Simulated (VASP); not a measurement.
# How U changes CrO2, part 3 of 3

What does DFT+U do to CrO2? The start is a cell from a database of measured crystal structures.

VASP 6.6.1, plane waves and PAW; the level of theory is named at each step.

Still holding for the runs below: The magnetic state follows from one typed start and may not be the lowest.

So far, largest spin moment in the PAW sphere (μB): step 2 (series over U, start order fm, U 0, PBEsol) 2.08; step 3 (series over U, start order AFM, U 0, PBEsol) 1.74; step 5 (series over U, start order AFM, U 1, PBEsol, DFT+U) 1.87; step 6 (series over U, start order fm, U 2, PBEsol, DFT+U) 2.25.

## 7. Series over U, start order AFM, U 2

This step: PBEsol, DFT+U (Cr d 2 eV), spin-polarised from an antiferromagnetic start; plane waves and PAW (Cr_pv, O) (VASP 6.6.1).

INCAR reads:

```
SYSTEM = CrO2
PREC = Accurate
ENCUT = 480
EDIFF = 1E-06
NELM = 150
ISMEAR = 0
SIGMA = 0.05
LREAL = .FALSE.
ALGO = Normal
GGA = PS
NBANDS = 33
ISPIN = 2
MAGMOM = 3 -3 0 0 0 0
LDAU = .TRUE.
LDAUTYPE = 2
LDAUL = 2 -1
LDAUU = 2 0
LDAUJ = 0 0
LDAUPRINT = 1
LASPH = .TRUE.
LMAXMIX = 4
LORBIT = 11
LWAVE = .FALSE.
LCHARG = .FALSE.
AMIX = 0.2
BMIX = 1E-04
AMIX_MAG = 0.8
BMIX_MAG = 1E-04
NEDOS = 1200
```

POSCAR reads:

```
CrO2
1.0
    4.4210000000      0.0000000000      0.0000000000
    0.0000000000      4.4210000000      0.0000000000
    0.0000000000      0.0000000000      2.9170000000
Cr O
2 4
Direct
    0.5000000000      0.5000000000      0.5000000000
    0.0000000000      0.0000000000      0.0000000000
    0.8010000000      0.1990000000      0.5000000000
    0.6990000000      0.6990000000      0.0000000000
    0.1990000000      0.8010000000      0.5000000000
    0.3010000000      0.3010000000      0.0000000000
```

KPOINTS reads:

```
Automatic mesh
0
Gamma
4 4 6
0 0 0
```

PAW data sets: Cr_pv and O (PBE family, release 64).

Launch:

```console
> mpirun -np 1 vasp_std
```

Output:

```text
[... set-up lines as in an earlier step ...]
 entering main loop
       N       E                     dE             d eps       ncg     rms          rms(c)
DAV:   1     0.573704689366E+03    0.57370E+03   -0.24895E+04  3168   0.154E+03
DAV:   2    -0.113592435316E+02   -0.58506E+03   -0.53710E+03  3463   0.473E+02
DAV:   3    -0.625455516301E+02   -0.51186E+02   -0.49940E+02  3353   0.151E+02
DAV:   4    -0.636564641527E+02   -0.11109E+01   -0.11017E+01  3728   0.220E+01
[...]
DAV:  16    -0.491625339760E+02   -0.16076E-04   -0.34919E-05  3426   0.370E-02    0.501E-02
DAV:  17    -0.491625342111E+02   -0.23514E-06   -0.20787E-05  3573   0.628E-02    0.224E-02
DAV:  18    -0.491625350835E+02   -0.87237E-06   -0.46857E-06  3350   0.217E-02
   1 F= -.49162535E+02 E0= -.49160938E+02  d E =-.319355E-02  mag=     0.0000
```

Elapsed: 88 s, on 1 MPI rank of AMD EPYC 7R43, shared host; peak memory 0.17 GiB.

OUTCAR, selected parts (step 7):

```text
  Total       -1.0191642     -1.0191642     -0.8684122      0.0000000      0.0000000      0.0000000
  in kB      -28.6402802    -28.6402802    -24.4038879      0.0000000      0.0000000      0.0000000
  external PRESSURE =     -27.2281494 kB  Pullay stress =       0.0000000 kB

 POSITION                                       TOTAL-FORCE (eV/Angst)
 -----------------------------------------------------------------------------------
      2.21050      2.21050      1.45850         0.000000      0.000000      0.000000
      0.00000      0.00000      0.00000         0.000000      0.000000      0.000000
      3.54122      0.87978      1.45850         0.010202     -0.010202      0.000000
      3.09028      3.09028      0.00000        -0.010202     -0.010202      0.000000
      0.87978      3.54122      1.45850        -0.010202      0.010202      0.000000
      1.33072      1.33072      0.00000         0.010202      0.010202     -0.000000
 -----------------------------------------------------------------------------------
    total drift:                                0.000000     -0.000000     -0.000000

  FREE ENERGIE OF THE ION-ELECTRON SYSTEM (eV)
  ---------------------------------------------------
  free  energy   TOTEN  =       -49.1625350835 eV

  energy  without entropy=      -49.1593415301  energy(sigma->0) =      -49.16093831

 magnetization (x)
# of ion       s       p       d       tot
------------------------------------------
    1        0.011   0.017   1.929   1.957
    2       -0.011  -0.017  -1.929  -1.957
    3        0.001   0.008   0.000   0.009
    4       -0.001  -0.008   0.000  -0.009
    5        0.001   0.008   0.000   0.009
    6       -0.001  -0.008   0.000  -0.009
--------------------------------------------------
tot          0.000   0.000   0.000   0.000

[... 2 parts as in an earlier step ...]

[... 1 further part left out ...]
[key lines of the parts left out:]
E-fermi :   5.2807
```

Energy at zero smearing: -49.16094 eV.

The run ends at a pressure of -2.72 GPa, with forces up to 0.014 eV/Å.

## 8. Series over U, start order fm, U 6

This step: PBEsol, DFT+U (Cr d 6 eV), spin-polarised from a ferromagnetic start; plane waves and PAW (Cr_pv, O) (VASP 6.6.1).

Edit INCAR of step 7 so:

```diff
@@ -12,3 +12,3 @@
 ISPIN = 2
-MAGMOM = 3 -3 0 0 0 0
+MAGMOM = 3 3 0 0 0 0
 LDAU = .TRUE.
@@ -16,3 +16,3 @@
 LDAUL = 2 -1
-LDAUU = 2 0
+LDAUU = 6 0
 LDAUJ = 0 0
```

POSCAR is that of step 7.

KPOINTS is that of step 7.

Launch:

```console
> mpirun -np 1 vasp_std
```

Output:

```text
[... set-up lines as in an earlier step ...]
 entering main loop
       N       E                     dE             d eps       ncg     rms          rms(c)
DAV:   1     0.584765659462E+03    0.58477E+03   -0.25331E+04  3168   0.154E+03
DAV:   2    -0.486130501343E+01   -0.58963E+03   -0.54892E+03  3524   0.474E+02
DAV:   3    -0.551897604829E+02   -0.50328E+02   -0.49084E+02  3340   0.150E+02
DAV:   4    -0.562669568122E+02   -0.10772E+01   -0.10716E+01  3850   0.215E+01
[...]
DAV:  24    -0.434328096181E+02   -0.28281E-05   -0.35474E-05  3991   0.416E-02    0.461E-03
DAV:  25    -0.434328107991E+02   -0.11810E-05   -0.41092E-06  3032   0.138E-02    0.458E-03
DAV:  26    -0.434328108931E+02   -0.94004E-07   -0.46065E-07  1924   0.633E-03
   1 F= -.43432811E+02 E0= -.43432340E+02  d E =-.941544E-03  mag=     4.0000
```

Run time: 2 min. Hardware: 1 MPI rank; peak memory 0.18 GiB.

Parts of OUTCAR (step 8):

```text
  Total        2.0999265      2.0999265      3.8149412      0.0000000      0.0000000      0.0000000
  in kB       59.0115771     59.0115771    107.2064630      0.0000000      0.0000000      0.0000000
  external PRESSURE =      75.0765390 kB  Pullay stress =       0.0000000 kB

 POSITION                                       TOTAL-FORCE (eV/Angst)
 -----------------------------------------------------------------------------------
      2.21050      2.21050      1.45850        -0.000000     -0.000000      0.000000
      0.00000      0.00000      0.00000        -0.000000     -0.000000      0.000000
      3.54122      0.87978      1.45850        -0.094911      0.094911      0.000000
      3.09028      3.09028      0.00000         0.094911      0.094911      0.000000
      0.87978      3.54122      1.45850         0.094911     -0.094911      0.000000
      1.33072      1.33072      0.00000        -0.094911     -0.094911     -0.000000
 -----------------------------------------------------------------------------------
    total drift:                                0.000000     -0.000000     -0.000000

  FREE ENERGIE OF THE ION-ELECTRON SYSTEM (eV)
  ---------------------------------------------------
  free  energy   TOTEN  =       -43.4328108931 eV

  energy  without entropy=      -43.4318693488  energy(sigma->0) =      -43.43234012

 magnetization (x)
# of ion       s       p       d       tot
------------------------------------------
    1        0.024   0.037   2.453   2.514
    2        0.024   0.037   2.453   2.514
    3       -0.008  -0.236   0.000  -0.244
    4       -0.008  -0.236   0.000  -0.244
    5       -0.008  -0.236   0.000  -0.244
    6       -0.008  -0.236   0.000  -0.244
--------------------------------------------------
tot          0.015  -0.871   4.907   4.051

[... 2 parts as in an earlier step ...]

[... 1 further part left out ...]
[key lines of the parts left out:]
E-fermi :   5.0952
```

Spin moment in the PAW sphere by atom:

| atom | spin moment in the PAW sphere (μB) |
| --- | --- |
| Cr1 | 2.51 |
| Cr2 | 2.51 |
| O3 | -0.24 |
| O4 | -0.24 |
| O5 | -0.24 |
| O6 | -0.24 |

The density of states is cut at 4.6 eV, since the bands computed begin to run out above.

Energy at zero smearing: -43.43234 eV.

## 9. Series over U, start order AFM, U 6

This step: PBEsol, DFT+U (Cr d 6 eV), spin-polarised from an antiferromagnetic start; plane waves and PAW (Cr_pv, O) (VASP 6.6.1).

Edit INCAR of step 8 so:

```diff
@@ -12,3 +12,3 @@
 ISPIN = 2
-MAGMOM = 3 3 0 0 0 0
+MAGMOM = 3 -3 0 0 0 0
 LDAU = .TRUE.
```

POSCAR is that of step 8.

KPOINTS is that of step 8.

Launch:

```console
> mpirun -np 1 vasp_std
```

Output:

```text
[... set-up lines as in an earlier step ...]
 entering main loop
       N       E                     dE             d eps       ncg     rms          rms(c)
DAV:   1     0.584017872983E+03    0.58402E+03   -0.24872E+04  3168   0.154E+03
DAV:   2    -0.283464786329E+01   -0.58685E+03   -0.53983E+03  3433   0.474E+02
DAV:   3    -0.546172785673E+02   -0.51783E+02   -0.50486E+02  3359   0.152E+02
DAV:   4    -0.557530647059E+02   -0.11358E+01   -0.11257E+01  3829   0.224E+01
[...]
DAV:  19    -0.431361887796E+02   -0.59132E-05   -0.66452E-05  3214   0.584E-02    0.309E-02
DAV:  20    -0.431361908682E+02   -0.20886E-05   -0.34587E-06  3661   0.315E-02    0.146E-02
DAV:  21    -0.431361913830E+02   -0.51475E-06   -0.11169E-06  1927   0.111E-02
   1 F= -.43136191E+02 E0= -.43136191E+02  d E =-.104505E-12  mag=    -0.0000
```

Run time: 97 s. Hardware: 1 MPI rank; peak memory 0.17 GiB.

From OUTCAR (step 9):

```text
  Total        0.9921403      0.9921403      3.1218561     -0.0000000      0.0000000      0.0000000
  in kB       27.8808636     27.8808636     87.7295719     -0.0000000      0.0000000      0.0000000
  external PRESSURE =      47.8304330 kB  Pullay stress =       0.0000000 kB

 POSITION                                       TOTAL-FORCE (eV/Angst)
 -----------------------------------------------------------------------------------
      2.21050      2.21050      1.45850         0.000000      0.000000      0.000000
      0.00000      0.00000      0.00000         0.000000      0.000000      0.000000
      3.54122      0.87978      1.45850        -0.156682      0.156682     -0.000000
      3.09028      3.09028      0.00000         0.156682      0.156682     -0.000000
      0.87978      3.54122      1.45850         0.156682     -0.156682      0.000000
      1.33072      1.33072      0.00000        -0.156682     -0.156682      0.000000
 -----------------------------------------------------------------------------------
    total drift:                                0.000000     -0.000000     -0.000000

  FREE ENERGIE OF THE ION-ELECTRON SYSTEM (eV)
  ---------------------------------------------------
  free  energy   TOTEN  =       -43.1361913830 eV

  energy  without entropy=      -43.1361913830  energy(sigma->0) =      -43.13619138

 magnetization (x)
# of ion       s       p       d       tot
------------------------------------------
    1        0.015   0.022   2.105   2.142
    2       -0.015  -0.022  -2.105  -2.142
    3        0.000  -0.011   0.000  -0.010
    4       -0.000   0.011   0.000   0.010
    5        0.000  -0.011   0.000  -0.010
    6       -0.000   0.011   0.000   0.010
--------------------------------------------------
tot          0.000   0.000   0.000   0.000

[... 2 parts as in an earlier step ...]

[... 1 further part left out ...]
[key lines of the parts left out:]
E-fermi :   5.3553
```

The gap is read on the k-mesh alone, so it is an upper bound where the band edges lie off the mesh.

A gap read on the k-mesh alone can miss the band edges.

Spin moment in the PAW sphere by atom:

| atom | spin moment in the PAW sphere (μB) |
| --- | --- |
| Cr1 | 2.14 |
| Cr2 | -2.14 |
| O3 | -0.01 |
| O4 | 0.01 |
| O5 | -0.01 |
| O6 | 0.01 |

Energy at zero smearing: -43.13619 eV.

## 10. Series over U, start order fm, U 6 (run 2)

This step: PBEsol, DFT+U (Cr d 6 eV), spin-polarised from a ferromagnetic start; plane waves and PAW (Cr_pv, O) (VASP 6.6.1).

Edit INCAR of step 9 so:

```diff
@@ -12,8 +12,8 @@
 ISPIN = 2
-MAGMOM = 3 -3 0 0 0 0
+MAGMOM = 3 3 0 0 0 0
 LDAU = .TRUE.
-LDAUTYPE = 2
+LDAUTYPE = 1
 LDAUL = 2 -1
 LDAUU = 6 0
-LDAUJ = 0 0
+LDAUJ = 0.9 0
 LDAUPRINT = 1
```

POSCAR is that of step 9.

KPOINTS is that of step 9.

Launch:

```console
> mpirun -np 1 vasp_std
```

Output:

```text
[... set-up lines as in an earlier step ...]
 entering main loop
       N       E                     dE             d eps       ncg     rms          rms(c)
DAV:   1     0.582459765894E+03    0.58246E+03   -0.25334E+04  3168   0.154E+03
DAV:   2    -0.680754395103E+01   -0.58927E+03   -0.54766E+03  3531   0.474E+02
DAV:   3    -0.569553438003E+02   -0.50148E+02   -0.48904E+02  3347   0.150E+02
DAV:   4    -0.580217951812E+02   -0.10665E+01   -0.10609E+01  3833   0.215E+01
[...]
DAV:  28    -0.451507537456E+02   -0.17587E-04   -0.53520E-05  3866   0.397E-02    0.398E-02
DAV:  29    -0.451507550709E+02   -0.13253E-05   -0.64454E-06  3563   0.156E-02    0.200E-02
DAV:  30    -0.451507559603E+02   -0.88941E-06   -0.30225E-06  2322   0.143E-02
   1 F= -.45150756E+02 E0= -.45150175E+02  d E =-.116171E-02  mag=     4.0000
```

Elapsed: 2.3 min, on 1 MPI rank; peak memory 0.17 GiB.

OUTCAR, selected parts (step 10):

```text
  Total        1.3393159      1.3393159      3.3456931      0.0000000      0.0000000      0.0000000
  in kB       37.6370994     37.6370994     94.0197775      0.0000000      0.0000000      0.0000000
  external PRESSURE =      56.4313254 kB  Pullay stress =       0.0000000 kB

 POSITION                                       TOTAL-FORCE (eV/Angst)
 -----------------------------------------------------------------------------------
      2.21050      2.21050      1.45850        -0.000000      0.000000      0.000000
      0.00000      0.00000      0.00000        -0.000000      0.000000      0.000000
      3.54122      0.87978      1.45850        -0.087221      0.087221     -0.000000
      3.09028      3.09028      0.00000         0.087221      0.087221     -0.000000
      0.87978      3.54122      1.45850         0.087221     -0.087221      0.000000
      1.33072      1.33072      0.00000        -0.087221     -0.087221      0.000000
 -----------------------------------------------------------------------------------
    total drift:                                0.000000     -0.000000     -0.000000

  FREE ENERGIE OF THE ION-ELECTRON SYSTEM (eV)
  ---------------------------------------------------
  free  energy   TOTEN  =       -45.1507559603 eV

  energy  without entropy=      -45.1495942510  energy(sigma->0) =      -45.15017511

 magnetization (x)
# of ion       s       p       d       tot
------------------------------------------
    1        0.022   0.036   2.337   2.395
    2        0.022   0.036   2.337   2.395
    3       -0.006  -0.189   0.000  -0.194
    4       -0.006  -0.189   0.000  -0.194
    5       -0.006  -0.189   0.000  -0.194
    6       -0.006  -0.189   0.000  -0.194
--------------------------------------------------
tot          0.022  -0.683   4.674   4.013

[... 2 parts as in an earlier step ...]

[... 1 further part left out ...]
[key lines of the parts left out:]
E-fermi :   5.0740
```

Spin moment in the PAW sphere by atom:

| atom | spin moment in the PAW sphere (μB) |
| --- | --- |
| Cr1 | 2.40 |
| Cr2 | 2.40 |
| O3 | -0.19 |
| O4 | -0.19 |
| O5 | -0.19 |
| O6 | -0.19 |

Energy at zero smearing: -45.15018 eV.

The run ends at a pressure of 5.64 GPa, with forces up to 0.12 eV/Å.

## 11. Series over U, start order AFM, U 6 (run 2)

This step: PBEsol, DFT+U (Cr d 6 eV), spin-polarised from an antiferromagnetic start; plane waves and PAW (Cr_pv, O) (VASP 6.6.1).

Edit INCAR of step 10 so:

```diff
@@ -12,3 +12,3 @@
 ISPIN = 2
-MAGMOM = 3 3 0 0 0 0
+MAGMOM = 3 -3 0 0 0 0
 LDAU = .TRUE.
```

POSCAR is that of step 10.

KPOINTS is that of step 10.

Launch:

```console
> mpirun -np 1 vasp_std
```

Output:

```text
[... set-up lines as in an earlier step ...]
 entering main loop
       N       E                     dE             d eps       ncg     rms          rms(c)
DAV:   1     0.581725361680E+03    0.58173E+03   -0.24877E+04  3168   0.154E+03
DAV:   2    -0.480342465709E+01   -0.58653E+03   -0.53925E+03  3456   0.474E+02
DAV:   3    -0.563950615352E+02   -0.51592E+02   -0.50314E+02  3375   0.152E+02
DAV:   4    -0.575236988911E+02   -0.11286E+01   -0.11189E+01  3783   0.222E+01
[...]
DAV:  18    -0.449142905250E+02   -0.48613E-04   -0.13116E-04  3545   0.882E-02    0.161E-02
DAV:  19    -0.449142939425E+02   -0.34175E-05   -0.14917E-05  2963   0.234E-02    0.166E-02
DAV:  20    -0.449142947138E+02   -0.77122E-06   -0.26221E-06  3196   0.217E-02
   1 F= -.44914295E+02 E0= -.44914295E+02  d E =-.173593E-12  mag=    -0.0000
```

The job ended after 94 s (1 MPI rank; peak memory 0.18 GiB).

OUTCAR, selected parts (step 11):

```text
  Total        0.1223806      0.1223806      3.0182861     -0.0000000      0.0000000      0.0000000
  in kB        3.4391074      3.4391074     84.8190741     -0.0000000      0.0000000      0.0000000
  external PRESSURE =      30.5657630 kB  Pullay stress =       0.0000000 kB

 POSITION                                       TOTAL-FORCE (eV/Angst)
 -----------------------------------------------------------------------------------
      2.21050      2.21050      1.45850        -0.000000      0.000000      0.000000
      0.00000      0.00000      0.00000        -0.000000      0.000000      0.000000
      3.54122      0.87978      1.45850        -0.225566      0.225566     -0.000000
      3.09028      3.09028      0.00000         0.225566      0.225566     -0.000000
      0.87978      3.54122      1.45850         0.225566     -0.225566      0.000000
      1.33072      1.33072      0.00000        -0.225566     -0.225566      0.000000
 -----------------------------------------------------------------------------------
    total drift:                                0.000000     -0.000000     -0.000000

  FREE ENERGIE OF THE ION-ELECTRON SYSTEM (eV)
  ---------------------------------------------------
  free  energy   TOTEN  =       -44.9142947138 eV

  energy  without entropy=      -44.9142947138  energy(sigma->0) =      -44.91429471

 magnetization (x)
# of ion       s       p       d       tot
------------------------------------------
    1        0.010   0.018   1.940   1.969
    2       -0.010  -0.018  -1.940  -1.969
    3       -0.000  -0.022   0.000  -0.022
    4        0.000   0.022   0.000   0.022
    5       -0.000  -0.022   0.000  -0.022
    6        0.000   0.022   0.000   0.022
--------------------------------------------------
tot          0.000   0.000  -0.000  -0.000

[... 2 parts as in an earlier step ...]

[... 1 further part left out ...]
[key lines of the parts left out:]
E-fermi :   5.2932
```

Spin moment in the PAW sphere by atom:

| atom | spin moment in the PAW sphere (μB) |
| --- | --- |
| Cr1 | 1.97 |
| Cr2 | -1.97 |
| O3 | -0.02 |
| O4 | 0.02 |
| O5 | -0.02 |
| O6 | 0.02 |

Energy at zero smearing: -44.91429 eV.

The run ends at a pressure of 3.06 GPa, with forces up to 0.32 eV/Å.

## 12. Summary

This step: DFT+U series, PBEsol; plane waves and PAW (VASP 6.6.1).

This step runs nothing: it gathers the runs above.

Energies at different U are not comparable. U series, by row:

| U (eV) | J (eV) | LDAUTYPE | start | energy (eV/atom) | mean moment (μB) | gap on the mesh (eV) | pressure (GPa) |
| --- | --- | --- | --- | --- | --- | --- | --- |
| 0 | 0 | - | fm | -8.834 | 2.08 | 0 | -6.501 |
| 0 | 0 | - | afm | -8.781 | 1.74 | 0 | -7.749 |
| 1 | 0 | 2 | fm | -8.543 | 2.168 | 0 | -4.493 |
| 1 | 0 | 2 | afm | -8.479 | 1.87 | 0 | -5.274 |
| 2 | 0 | 2 | fm | -8.263 | 2.249 | 0 | -2.28 |
| 2 | 0 | 2 | afm | -8.193 | 1.957 | 0 | -2.723 |
| 6 | 0 | 2 | fm | -7.239 | 2.514 | 0 | 7.508 |
| 6 | 0 | 2 | afm | -7.189 | 2.142 | 0.5551 | 4.783 |
| 6 | 0.9 | 1 | fm | -7.525 | 2.395 | 0 | 5.643 |
| 6 | 0.9 | 1 | afm | -7.486 | 1.969 | 0.6013 | 3.057 |

## 13. What came out

| Property | Result |
| --- | --- |
| U = 0 eV, J = 0 eV, fm start | mean size of the moments 2.08 μB |
| U = 0 eV, J = 0 eV, afm start | mean size of the moments 1.74 μB |
| U = 1 eV, J = 0 eV, fm start | mean size of the moments 2.17 μB |
| U = 1 eV, J = 0 eV, afm start | mean size of the moments 1.87 μB |
| U = 2 eV, J = 0 eV, fm start | mean size of the moments 2.25 μB |
| U = 2 eV, J = 0 eV, afm start | mean size of the moments 1.96 μB |
| U = 6 eV, J = 0 eV, fm start | mean size of the moments 2.51 μB |
| U = 6 eV, J = 0 eV, afm start | mean size of the moments 2.14 μB |
| U = 6 eV, J = 0.9 eV, fm start | mean size of the moments 2.40 μB |
| U = 6 eV, J = 0.9 eV, afm start | mean size of the moments 1.97 μB |

What this shows: For the ferromagnetic start without J, from U = 0 to 6 eV the mean moment goes from 2.08 to 2.51 μB, the cell stays metallic, and the pressure goes from -6.5 to 7.5 GPa. A jump between neighbouring rows can also mean that the runs ended in different spin or orbital states. U acts inside the PAW spheres, so the same number means something else in a code with other projectors.

[Lines on the potential files, build, host, timing and source positions are cut from VASP's logs without a mark.]

[Logs are printed without paths, hosts, clocks, repeated set-up lines and the standing remarks that a program may print on its own settings, such as how far it seeks lower states.]

[Hosts, paths, dates, database ids (printed as entryN), source tags and the programs' standing remarks are cut or masked in the printed files.]

[In band tables of VASP the shares of atoms and orbitals are scaled to a sum of 1 inside the atoms' spheres.]

[Runs that stopped without an error message from VASP are left out.]
